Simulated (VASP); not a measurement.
# SiC (Moissanite 3C): pressure against volume, fitted and tested on a withheld row

System: SiC (Moissanite 3C), 1 Si and 1 C in the cell, space group F-43m. From the study “A VASP study of SiC (Moissanite 3C) (r2SCAN): structure first, properties next”.

Method: r2SCAN; plane waves and PAW (Si, C) (VASP 6.6.1). Settings shared by all rows: PAW datasets (Si, C), PAW release PBE 64, 9×9×9 k-mesh, ENCUT 520 eV, ISMEAR 0, SIGMA 0.05 eV. The other levels ran on the cell relaxed with r2SCAN, and without spin-orbit coupling unless named. Semilocal functionals usually underestimate gaps. No search among competing phases was made, and a listed structure need not be the one stable at ambient conditions. All values are for a static lattice at zero temperature.

Each row is one run; the cell is scaled evenly and the fractional positions agree within 0.0002.

Computed values, one withheld:

```tsv
volume (Å³/atom)	pressure (GPa)
9.7061	?
9.9126	10.03
10.119	4.77
10.326	0.00
10.532	-4.32
10.739	-8.25
10.945	-11.81
```

What pressure should the row at volume = 9.7061 Å³/atom hold? Fit a suitable law to the other rows.

**Law.** The bulk modulus is B = −dP/d ln V, and it changes with volume, so the pressure is fitted as a parabola in u = ln(V/10.326). In symbols, P = c0 + c1 u + c2 u², with pressure in GPa.

**Fit.** Least squares on 6 rows gives c0 = 0.0034493, c1 = -227.637 and c2 = 427.893.

```tsv
volume (Å³/atom)	u	computed	fit	computed − fit
9.9126	-0.040858	10.03	10.019	0.011
10.119	-0.02025	4.77	4.789	-0.019
10.326	0	0.00	0.003	-0.003
10.532	0.019753	-4.32	-4.326	0.006
10.739	0.039217	-8.25	-8.266	0.016
10.945	0.058218	-11.81	-11.799	-0.011
```

At V = 10.326, where u = 0, the slope gives B = −dP/d ln V = 228 GPa. The fit crosses zero pressure at u = 1.5e-5, V = 10.33 Å³/atom.

**Prediction.** At volume = 9.7061 Å³/atom, u = -0.06191, so the law predicts 15.737 GPa. The computed value is 15.83 GPa, 0.093 above the prediction (0.6 % of it). The row lies beyond the fitted rows, so this is an extrapolation. The miss is 7.6 times the rms residual of the fit, 0.012.

Measured cost of the runs behind these results (VASP, SCF, r2SCAN, SiC, 2 atoms, k-mesh 9×9×9, cutoff 520 eV): 3 runs, 5 to 5.4 s each, on 2 MPI ranks of Intel Xeon 6975P-C (Granite Rapids), shared host.

[Lines on the potential files, build, host, timing and source positions are cut from VASP's logs without a mark.]

[Logs are printed without paths, hosts, clocks, repeated set-up lines and the standing remarks that a program may print on its own settings, such as how far it seeks lower states.]

[Hosts, paths, dates, database ids (printed as entryN), source tags and the programs' standing remarks are cut or masked in the printed files.]

[A measured line is paired with the nearest computed mode of its activity, which favours agreement.]

[In band tables of VASP the shares of atoms and orbitals are scaled to a sum of 1 inside the atoms' spheres.]
